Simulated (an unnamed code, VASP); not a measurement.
**Cross-check of AlAs between VASP and the unnamed code**

Wanted: the spread between two codes on one cell, functional and k mesh. The cell is taken from a series of runs on this material, whose earlier steps may have relaxed, scaled, displaced or heated it; both programs get it as it stands.

Program: the unnamed code. Level of theory: plane waves, with VASP 6.6.1 beside it; PBE. Results are calculated unless marked as measured.

### Step 1. Set-up

Symmetry: F-43m, No. 216, cubic system. The conventional cell has a = 5.728 Å, b = 5.728 Å, c = 5.728 Å, α = 90.00°, β = 90.00°, γ = 90.00°. Al has 4 As at 2.48 Å nearest. Nearest to As lie 4 Al at 2.48 Å. Farther neighbours are not listed.

Coordinates:

```xyz
2
Lattice="0.0000 2.8641 2.8641 2.8641 0.0000 2.8641 2.8641 2.8641 0.0000" Properties=species:S:1:pos:R:3 pbc="T T T"
Al    0.0000    0.0000    0.0000
As    1.4321    1.4321    1.4321
```

### Step 2. VASP: zone-centre phonons, PBE

Second derivatives magnify differences that forces hide, and they need a tight electronic threshold.

Lines of VASP's logs that name or quote its potential files are left out.

INCAR

```
SYSTEM = AlAs
PREC = Accurate
ENCUT = 500
EDIFF = 1E-08
NELM = 120
ISMEAR = 0
SIGMA = 0.01
LREAL = .FALSE.
ALGO = Normal
GGA = PE
NBANDS = 10
LORBIT = 11
LWAVE = .FALSE.
LCHARG = .FALSE.
ISIF = 2
IBRION = 8
LEPSILON = .TRUE.
LASPH = .TRUE.
GGA_COMPAT = .FALSE.
EFERMI = MIDGAP
```

POSCAR

```
AlAs
1.0
    0.0000000000      2.8641072931      2.8641072931
    2.8641072931      0.0000000000      2.8641072931
    2.8641072931      2.8641072931      0.0000000000
Al As
1 1
Direct
    0.0000000000      0.0000000000      0.0000000000
    0.2500000000      0.2500000000      0.2500000000
```

KPOINTS

```
Automatic mesh
0
Gamma
12 12 12
0 0 0
```

PAW data sets: Al and As (PBE family, release 64).

On the command line:

```bash
> export OMP_NUM_THREADS=4
> mpirun -np 1 vasp_std
```

Numbers of over 12 decimals in the logs are rounded to 6 here.

The program printed:

```text
[banner, memory and clock lines left out]
running    1 mpi-ranks, on    1 nodes
 distrk:  each k-point on    1 cores,    1 groups
 distr:  one band on    1 cores,    1 groups
 Offloading initialized ...    1 GPUs detected
 POSCAR found type information on POSCAR AlAs
 POSCAR found :  2 types and       2 ions
 LDA part: xc-table for (Slater+PW92), standard interpolation
 POSCAR, INCAR and KPOINTS ok, starting setup
 FFT: planning ... GRIDC
 FFT: planning ... GRID_SOFT
 FFT: planning ... GRID
 WAVECAR not read
 entering main loop
       N       E                     dE             d eps       ncg     rms          rms(c)
DAV:   1     0.140109033749E+02    0.14011E+02   -0.29334E+03  1440   0.577E+02
DAV:   2    -0.865474950755E+01   -0.22666E+02   -0.21827E+02  1846   0.895E+01
DAV:   3    -0.959657900707E+01   -0.94183E+00   -0.94054E+00  1796   0.191E+01
DAV:   4    -0.960373213220E+01   -0.71531E-02   -0.71525E-02  1714   0.195E+00
DAV:   5    -0.960386268350E+01   -0.13055E-03   -0.13055E-03  1722   0.251E-01    0.312E+00
DAV:   6    -0.941894173631E+01    0.18492E+00   -0.35804E-01  1556   0.230E+00    0.180E+00
DAV:   7    -0.938876680518E+01    0.30175E-01   -0.16465E-01  1670   0.170E+00    0.670E-01
DAV:   8    -0.938934873830E+01   -0.58193E-03   -0.11285E-02  1556   0.529E-01    0.110E-01
DAV:   9    -0.938947201263E+01   -0.12327E-03   -0.41182E-04  1710   0.125E-01    0.643E-02
DAV:  10    -0.938961633692E+01   -0.14432E-03   -0.21578E-04  1608   0.841E-02    0.933E-03
DAV:  11    -0.938961791401E+01   -0.15771E-05   -0.24930E-05  1768   0.209E-02    0.668E-03
DAV:  12    -0.938961789581E+01    0.18203E-07   -0.15863E-06  1606   0.730E-03    0.283E-03
DAV:  13    -0.938961801547E+01   -0.11966E-06   -0.69591E-07  1626   0.377E-03    0.146E-03
DAV:  14    -0.938961800427E+01    0.11205E-07   -0.31522E-08  1658   0.966E-04    0.585E-04
DAV:  15    -0.938961801164E+01   -0.73755E-08   -0.43605E-09   840   0.319E-04
   1 F= -.93896180E+01 E0= -.93896180E+01  d E =0.000000E+00
 Linear response reoptimize wavefunctions to high precision
DAV:   1    -0.938961801535E+01   -0.37086E-08   -0.61445E-10  1160   0.147E-04
DAV:   2    -0.938961801536E+01   -0.58051E-11   -0.58266E-11   796   0.508E-05
 Linear response G [H, r] |phi>, progress :
  Direction:   1
       N       E                     dE             d eps       ncg     rms
RMM:   1    -0.450009048886E+02   -0.45001E+02    0.30349E+01  3683   0.448E+01
RMM:   2    -0.356177660277E+02    0.93831E+01   -0.20784E+00  2371   0.115E+01
RMM:   3    -0.357601483510E+02   -0.14238E+00    0.14656E-01  2409   0.163E+00
RMM:   4    -0.357789447551E+02   -0.18796E-01    0.29576E-02  2554   0.279E-01
RMM:   5    -0.357820095941E+02   -0.30648E-02    0.65727E-04  2528   0.578E-02
RMM:   6    -0.357820648891E+02   -0.55295E-04    0.18330E-04  2630   0.134E-02
RMM:   7    -0.357820857625E+02   -0.20873E-04   -0.20050E-05  2614   0.333E-03
RMM:   8    -0.357820865228E+02   -0.76023E-06   -0.20500E-05  2719   0.951E-04
RMM:   9    -0.357820845385E+02    0.19842E-05    0.28649E-05  2549   0.362E-04
RMM:  10    -0.357820839230E+02    0.61551E-06   -0.20118E-06  2024   0.213E-04
RMM:  11    -0.357820839303E+02   -0.72570E-08   -0.32109E-06  1545   0.184E-04
RMM:  12    -0.357820839036E+02    0.26657E-07   -0.34727E-06  1369   0.182E-04
RMM:  13    -0.357820838703E+02    0.33303E-07    0.11728E-06  1107   0.179E-04
RMM:  14    -0.357820838378E+02    0.32460E-07   -0.12306E-05   993   0.179E-04
 Linear response G [H, r] |phi>, progress :
  Direction:   2
       N       E                     dE             d eps       ncg     rms
RMM:   1    -0.468279085775E+02   -0.46828E+02   -0.16754E+01  3654   0.435E+01
RMM:   2    -0.376547235920E+02    0.91732E+01   -0.14913E+00  2354   0.109E+01
RMM:   3    -0.378048313027E+02   -0.15011E+00    0.15921E-01  2423   0.153E+00
RMM:   4    -0.378235796459E+02   -0.18748E-01    0.29747E-02  2565   0.265E-01
RMM:   5    -0.378266396445E+02   -0.30600E-02    0.69013E-04  2547   0.550E-02
RMM:   6    -0.378266945377E+02   -0.54893E-04    0.21178E-04  2641   0.125E-02
RMM:   7    -0.378267153680E+02   -0.20830E-04    0.10705E-05  2618   0.310E-03
RMM:   8    -0.378267150085E+02    0.35957E-06    0.33790E-05  2717   0.890E-04
RMM:   9    -0.378267151878E+02   -0.17936E-06    0.98726E-05  2538   0.357E-04
RMM:  10    -0.378267153577E+02   -0.16989E-06    0.38282E-05  1950   0.225E-04
RMM:  11    -0.378267156579E+02   -0.30018E-06    0.77557E-06  1504   0.201E-04
RMM:  12    -0.378267156680E+02   -0.10151E-07    0.18740E-05  1316   0.198E-04
RMM:  13    -0.378267158093E+02   -0.14125E-06    0.12396E-05  1057   0.197E-04
RMM:  14    -0.378267158024E+02    0.68640E-08    0.91841E-06   963   0.197E-04
 Linear response G [H, r] |phi>, progress :
  Direction:   3
       N       E                     dE             d eps       ncg     rms
RMM:   1    -0.250799329352E+02   -0.25080E+02    0.19423E+02  3495   0.421E+01
[...]
RMM:   7    -0.230266807387E+02   -0.66304E-07   -0.40509E-07  2612   0.320E-03
RMM:   8    -0.230266807361E+02    0.26181E-08    0.40346E-07  2634   0.968E-04
RMM:   9    -0.230266807319E+02    0.42258E-08    0.92602E-07  2406   0.363E-04
RMM:  10    -0.230266806754E+02    0.56476E-07   -0.12390E-06  2026   0.215E-04
RMM:  11    -0.230266806759E+02   -0.45950E-09    0.31920E-06  1528   0.178E-04
[...]
RMM:   3    -0.114700930915E+01    0.38329E-01   -0.34372E-02  9147   0.849E-01    0.848E-01
RMM:   4    -0.120671036468E+01   -0.59701E-01   -0.38621E-02  9170   0.963E-01    0.170E-01
RMM:   5    -0.123154164159E+01   -0.24831E-01   -0.14858E-03  9206   0.241E-01    0.263E-02
RMM:   6    -0.123231319755E+01   -0.77156E-03   -0.52795E-05  9572   0.378E-02    0.161E-02
RMM:   7    -0.123360667654E+01   -0.12935E-02   -0.27480E-05  9174   0.302E-02    0.192E-03
RMM:   8    -0.123363712730E+01   -0.30451E-04   -0.11197E-06  9834   0.389E-03    0.596E-04
RMM:   9    -0.123363497943E+01    0.21479E-05   -0.14794E-07  9499   0.185E-03    0.131E-04
RMM:  10    -0.123363794679E+01   -0.29674E-05   -0.13669E-08  9933   0.379E-04    0.676E-05
RMM:  11    -0.123363559453E+01    0.23523E-05    0.35376E-08  8892   0.115E-04    0.113E-05
RMM:  12    -0.123363594948E+01   -0.35495E-06    0.11620E-07  5500   0.361E-05    0.644E-06
 change of polarisation eV/A/(eV/A) component  1 :     2.226     0.604     0.352
 dielectric tensor                  component  1 :     9.572     2.327     1.356
 Linear response to external field, progress :
  Direction:   2
       N       E                     dE             d eps       ncg     rms          rms(c)
RMM:   1    -0.115473163128E+01   -0.11547E+01   -0.49203E+00 12821   0.325E+00
RMM:   2    -0.118533845289E+01   -0.30607E-01   -0.12597E-02  9136   0.581E-01    0.149E+00
RMM:   3    -0.114700952466E+01    0.38329E-01   -0.34359E-02  9149   0.849E-01    0.848E-01
RMM:   4    -0.120671236431E+01   -0.59703E-01   -0.38613E-02  9167   0.963E-01    0.170E-01
RMM:   5    -0.123154164788E+01   -0.24829E-01   -0.14856E-03  9202   0.241E-01    0.263E-02
RMM:   6    -0.123231422140E+01   -0.77257E-03   -0.52798E-05  9574   0.378E-02    0.161E-02
RMM:   7    -0.123360739160E+01   -0.12932E-02   -0.27497E-05  9160   0.302E-02    0.192E-03
RMM:   8    -0.123363790299E+01   -0.30511E-04   -0.11165E-06  9860   0.389E-03    0.596E-04
RMM:   9    -0.123363571144E+01    0.21916E-05   -0.13747E-07  9477   0.185E-03    0.132E-04
RMM:  10    -0.123363869679E+01   -0.29853E-05    0.81555E-09  9938   0.380E-04    0.675E-05
RMM:  11    -0.123363644902E+01    0.22478E-05    0.38396E-08  8871   0.112E-04    0.134E-05
RMM:  12    -0.123363678666E+01   -0.33764E-06    0.12253E-07  5543   0.370E-05    0.627E-06
 change of polarisation eV/A/(eV/A) component  2 :     0.505     2.226     0.365
 dielectric tensor                  component  2 :     1.945     9.572     1.407
 Linear response to external field, progress :
  Direction:   3
       N       E                     dE             d eps       ncg     rms          rms(c)
RMM:   1    -0.115416551262E+01   -0.11542E+01   -0.49146E+00 12825   0.325E+00
RMM:   2    -0.118533780672E+01   -0.31172E-01   -0.12621E-02  9135   0.581E-01    0.149E+00
RMM:   3    -0.114700888924E+01    0.38329E-01   -0.34369E-02  9149   0.849E-01    0.848E-01
RMM:   4    -0.120671072983E+01   -0.59702E-01   -0.38617E-02  9170   0.963E-01    0.170E-01
RMM:   5    -0.123154232159E+01   -0.24832E-01   -0.14858E-03  9204   0.241E-01    0.263E-02
RMM:   6    -0.123231395596E+01   -0.77163E-03   -0.52825E-05  9571   0.378E-02    0.161E-02
RMM:   7    -0.123360743158E+01   -0.12935E-02   -0.27516E-05  9174   0.302E-02    0.192E-03
RMM:   8    -0.123363789451E+01   -0.30463E-04   -0.11230E-06  9850   0.389E-03    0.596E-04
RMM:   9    -0.123363570968E+01    0.21848E-05   -0.12545E-07  9493   0.185E-03    0.132E-04
RMM:  10    -0.123363869470E+01   -0.29850E-05    0.54194E-08  9966   0.380E-04    0.675E-05
RMM:  11    -0.123363645385E+01    0.22408E-05    0.10801E-07  8856   0.111E-04    0.135E-05
RMM:  12    -0.123363678815E+01   -0.33430E-06   -0.64194E-08  5537   0.369E-05    0.627E-06
 change of polarisation eV/A/(eV/A) component  3 :     0.424     0.532     2.226
 dielectric tensor                  component  3 :     1.633     2.050     9.572
 Linear response DOF=            2
 Linear response progress:
  Degree of freedom:   1/  2
       N       E                     dE             d eps       ncg     rms          rms(c)
RMM:   1    -0.703647388741E-02   -0.70365E-02    0.14302E-03 13504   0.540E-01
RMM:   2    -0.592125498761E-02    0.11152E-02   -0.42836E-04  8678   0.139E-01    0.454E-02
RMM:   3    -0.585932968687E-02    0.61925E-04   -0.17217E-05  9186   0.312E-02    0.287E-02
RMM:   4    -0.579333927260E-02    0.65990E-04    0.10836E-05  8786   0.308E-02    0.209E-03
RMM:   5    -0.578593142792E-02    0.74078E-05    0.17237E-06  9446   0.385E-03    0.101E-03
RMM:   6    -0.578048205845E-02    0.54494E-05    0.48678E-07  9253   0.168E-03    0.354E-04
RMM:   7    -0.577996279666E-02    0.51926E-06    0.16392E-07  9418   0.522E-04    0.107E-04
RMM:   8    -0.577989984266E-02    0.62954E-07    0.15536E-08  9499   0.162E-04    0.273E-05
RMM:   9    -0.577989031698E-02    0.95257E-08   -0.25222E-08  9661   0.470E-05    0.689E-06
 first order change of Fermi-energy  -0.91190E+00
 force on displaced ion       1 direction 1 :  -8.773  -0.000  -0.000
 Born effective charge ion    1 direction 1 :   2.145   0.000   0.000
 Linear response progress:
  Degree of freedom:   2/  2
       N       E                     dE             d eps       ncg     rms          rms(c)
RMM:   1    -0.446736566305E-01   -0.44674E-01    0.87603E-02 12774   0.116E+00
RMM:   2    -0.447957423302E-01   -0.12209E-03   -0.73028E-04  8925   0.193E-01    0.834E-02
RMM:   3    -0.450035683276E-01   -0.20783E-03   -0.31690E-05  9227   0.405E-02    0.485E-02
RMM:   4    -0.454513721287E-01   -0.44780E-03   -0.31012E-05  9071   0.380E-02    0.608E-03
RMM:   5    -0.454495502198E-01    0.18219E-05    0.20437E-06  9477   0.755E-03    0.219E-03
RMM:   6    -0.454428138770E-01    0.67363E-05    0.46419E-08  9756   0.108E-03    0.128E-03
RMM:   7    -0.454390260063E-01    0.37879E-05   -0.85545E-09  9332   0.903E-04    0.849E-05
RMM:   8    -0.454391382895E-01   -0.11228E-06    0.39924E-09  9797   0.178E-04    0.606E-05
RMM:   9    -0.454393357141E-01   -0.19742E-06   -0.10947E-08  9606   0.773E-05    0.943E-06
RMM:  10    -0.454393615257E-01   -0.25812E-07   -0.21183E-08 10231   0.174E-05    0.529E-06
RMM:  11    -0.454393705733E-01   -0.90476E-08   -0.19988E-08  9777   0.109E-05    0.786E-07
 first order change of Fermi-energy   0.91216E+00
 force on displaced ion       2 direction 1 :  -8.773   0.000   0.000
 Born effective charge ion    2 direction 1 :  -2.151   0.000   0.000
 Born effective charges drift removed
 Linear response finished
```

OUTCAR, selected parts (step 2):

```text
ion  position               nearest neighbor table
   1  0.000  0.000  0.000-   2 2.48   2 2.48   2 2.48   2 2.48
   2  0.250  0.250  0.250-   1 2.48   1 2.48   1 2.48   1 2.48

  LATTYP: Found a face centered cubic cell.
 ALAT       =     5.7282145862

 Subroutine GETGRP returns: Found 24 space group operations
 (whereof 24 operations were pure point group operations)

The static configuration has the point symmetry T_d .

 Found     72 irreducible k-points:

   k-points           NKPTS =     72   k-points in BZ     NKDIM =     72   number of bands    NBANDS=     10

   dimension x,y,z NGX =    30 NGY =   30 NGZ =   30
   dimension x,y,z NGXF=    60 NGYF=   60 NGZF=   60

   ENCUT  =  500.0 eV  36.75 Ry    6.06 a.u.   7.38  7.38  7.38*2*pi/ulx,y,z

   NELECT =       8.0000    total number of electrons

 k-points in reciprocal lattice and weights: Automatic mesh
   0.00000000  0.00000000  0.00000000       0.001
   0.08333333  0.00000000  0.00000000       0.005
   0.16666667  0.00000000  0.00000000       0.005
   0.25000000  0.00000000  0.00000000       0.005
   0.33333333  0.00000000  0.00000000       0.005
   0.41666667  0.00000000  0.00000000       0.005
   0.50000000  0.00000000  0.00000000       0.002
   0.08333333  0.08333333  0.00000000       0.003
   0.16666667  0.08333333  0.00000000       0.014
[...]
-0.33333333  0.50000000  0.16666667       0.007
  -0.25000000  0.50000000  0.25000000       0.003

 average (electrostatic) potential at core
       1 -76.5328       2 -49.8833

  Total        0.0482664      0.0482664      0.0482664     -0.0000000      0.0000000      0.0000000
  in kB        1.6457256      1.6457256      1.6457256     -0.0000000      0.0000000      0.0000000
  external PRESSURE =       1.6457256 kB  Pullay stress =       0.0000000 kB

  energy-cutoff  :      500.00
  volume of cell :       46.99
      direct lattice vectors                 reciprocal lattice vectors
     0.000000000  2.864107293  2.864107293    -0.174574466  0.174574466  0.174574466
     2.864107293  0.000000000  2.864107293     0.174574466 -0.174574466  0.174574466
     2.864107293  2.864107293  0.000000000     0.174574466  0.174574466 -0.174574466

 POSITION                                       TOTAL-FORCE (eV/Angst)
 -----------------------------------------------------------------------------------
      0.00000      0.00000      0.00000        -0.000000     -0.000000     -0.000000
      1.43205      1.43205      1.43205         0.000000      0.000000      0.000000
 -----------------------------------------------------------------------------------
    total drift:                               -0.000000     -0.000000     -0.000000

 MACROSCOPIC STATIC DIELECTRIC TENSOR (including local field effects in DFT)
 ------------------------------------------------------
           9.571731    -0.000000    -0.000000
          -0.000000     9.571731    -0.000000
           0.000000     0.000000     9.571731
 ------------------------------------------------------

 PIEZOELECTRIC TENSOR (including local field effects)  for field in x, y, z        (C/m^2)
          XX          YY          ZZ          XY          YZ          ZX
  --------------------------------------------------------------------------------
  x     0.00000    -0.00000     0.00000     0.00000    -0.66898    -0.00000
  y    -0.00000    -0.00000     0.00000    -0.00000    -0.00000    -0.66898
  z     0.00000    -0.00000     0.00000    -0.66898    -0.00000     0.00000

 BORN EFFECTIVE CHARGES (including local field effects) (in |e|, cummulative output)
 ---------------------------------------------------------------------------------
 ion    1
    1     2.14615     0.00000    -0.00000
    2    -0.00000     2.14615     0.00000
    3    -0.00000     0.00000     2.14615
 ion    2
    1    -2.14615     0.00000     0.00000
    2     0.00000    -2.14615     0.00000
    3     0.00000     0.00000    -2.14615

 Eigenvectors and eigenvalues of the dynamical matrix
 ----------------------------------------------------

   1 f  =   10.396301 THz    65.321888 2PiTHz  346.783286 cm-1    42.995628 meV
             X         Y         Z           dx          dy          dz
      0.000000  0.000000  0.000000     0.857457   -0.000000    0.000000
      1.432054  1.432054  1.432054    -0.514555    0.000000    0.000000

   2 f  =   10.396301 THz    65.321888 2PiTHz  346.783286 cm-1    42.995628 meV
             X         Y         Z           dx          dy          dz
      0.000000  0.000000  0.000000    -0.000000   -0.857457   -0.000000
      1.432054  1.432054  1.432054    -0.000000    0.514555    0.000000

   3 f  =   10.396301 THz    65.321888 2PiTHz  346.783286 cm-1    42.995628 meV
             X         Y         Z           dx          dy          dz
      0.000000  0.000000  0.000000    -0.000000    0.000000   -0.857457
      1.432054  1.432054  1.432054    -0.000000    0.000000    0.514555

   4 f/i=    0.000055 THz     0.000344 2PiTHz    0.001826 cm-1     0.000226 meV
             X         Y         Z           dx          dy          dz
      0.000000  0.000000  0.000000    -0.406787   -0.314233    0.023424
      1.432054  1.432054  1.432054    -0.677872   -0.523641    0.039034

   5 f/i=    0.000055 THz     0.000344 2PiTHz    0.001826 cm-1     0.000226 meV
             X         Y         Z           dx          dy          dz
      0.000000  0.000000  0.000000     0.057037   -0.035809    0.510129
      1.432054  1.432054  1.432054     0.095046   -0.059673    0.850082

   6 f/i=    0.000055 THz     0.000344 2PiTHz    0.001826 cm-1     0.000226 meV
             X         Y         Z           dx          dy          dz
      0.000000  0.000000  0.000000     0.309900   -0.405884   -0.063141
      1.432054  1.432054  1.432054     0.516420   -0.676367   -0.105219

 MACROSCOPIC STATIC DIELECTRIC TENSOR IONIC CONTRIBUTION
 ------------------------------------------------------
           2.021879    -0.000000    -0.000000
          -0.000000     2.021879     0.000000
          -0.000000     0.000000     2.021879
 ------------------------------------------------------

 ELASTIC MODULI CONTR FROM IONIC RELAXATION (kBar)
 Direction    XX          YY          ZZ          XY          YZ          ZX
 --------------------------------------------------------------------------------
 XX          -0.0000     -0.0000     -0.0000      0.0000      0.0000      0.0000
 YY          -0.0000     -0.0000     -0.0000      0.0000      0.0000      0.0000
 ZZ          -0.0000     -0.0000     -0.0000      0.0000      0.0000      0.0000
 XY           0.0000      0.0000      0.0000   -188.4080      0.0000      0.0000
 YZ           0.0000      0.0000      0.0000      0.0000   -188.4080      0.0000
 ZX           0.0000      0.0000      0.0000      0.0000      0.0000   -188.4080
 --------------------------------------------------------------------------------

 PIEZOELECTRIC TENSOR IONIC CONTR  for field in x, y, z        (C/m^2)
          XX          YY          ZZ          XY          YZ          ZX
  --------------------------------------------------------------------------------
  x    -0.00000    -0.00000    -0.00000    -0.00000     0.58076     0.00000
  y    -0.00000    -0.00000    -0.00000     0.00000    -0.00000     0.58076
  z    -0.00000    -0.00000    -0.00000     0.58076    -0.00000     0.00000
```

Energies printed during the response cycles are not total energies of the cell. The dielectric response converges more slowly with the mesh than energies do, so tensor and charges may still move on a finer one.

(Continued in part 2 of 2.)

[Lines on the potential files, build, host, timing and source positions are cut from VASP's logs without a mark.]

[Logs are printed without paths, hosts, clocks, repeated set-up lines and the standing remarks that a program may print on its own settings, such as how far it seeks lower states.]

[Hosts, paths, dates, database ids (printed as entryN), source tags and the programs' standing remarks are cut or masked in the printed files.]

[VASP runs that did not converge can be left out without a line of their own.]
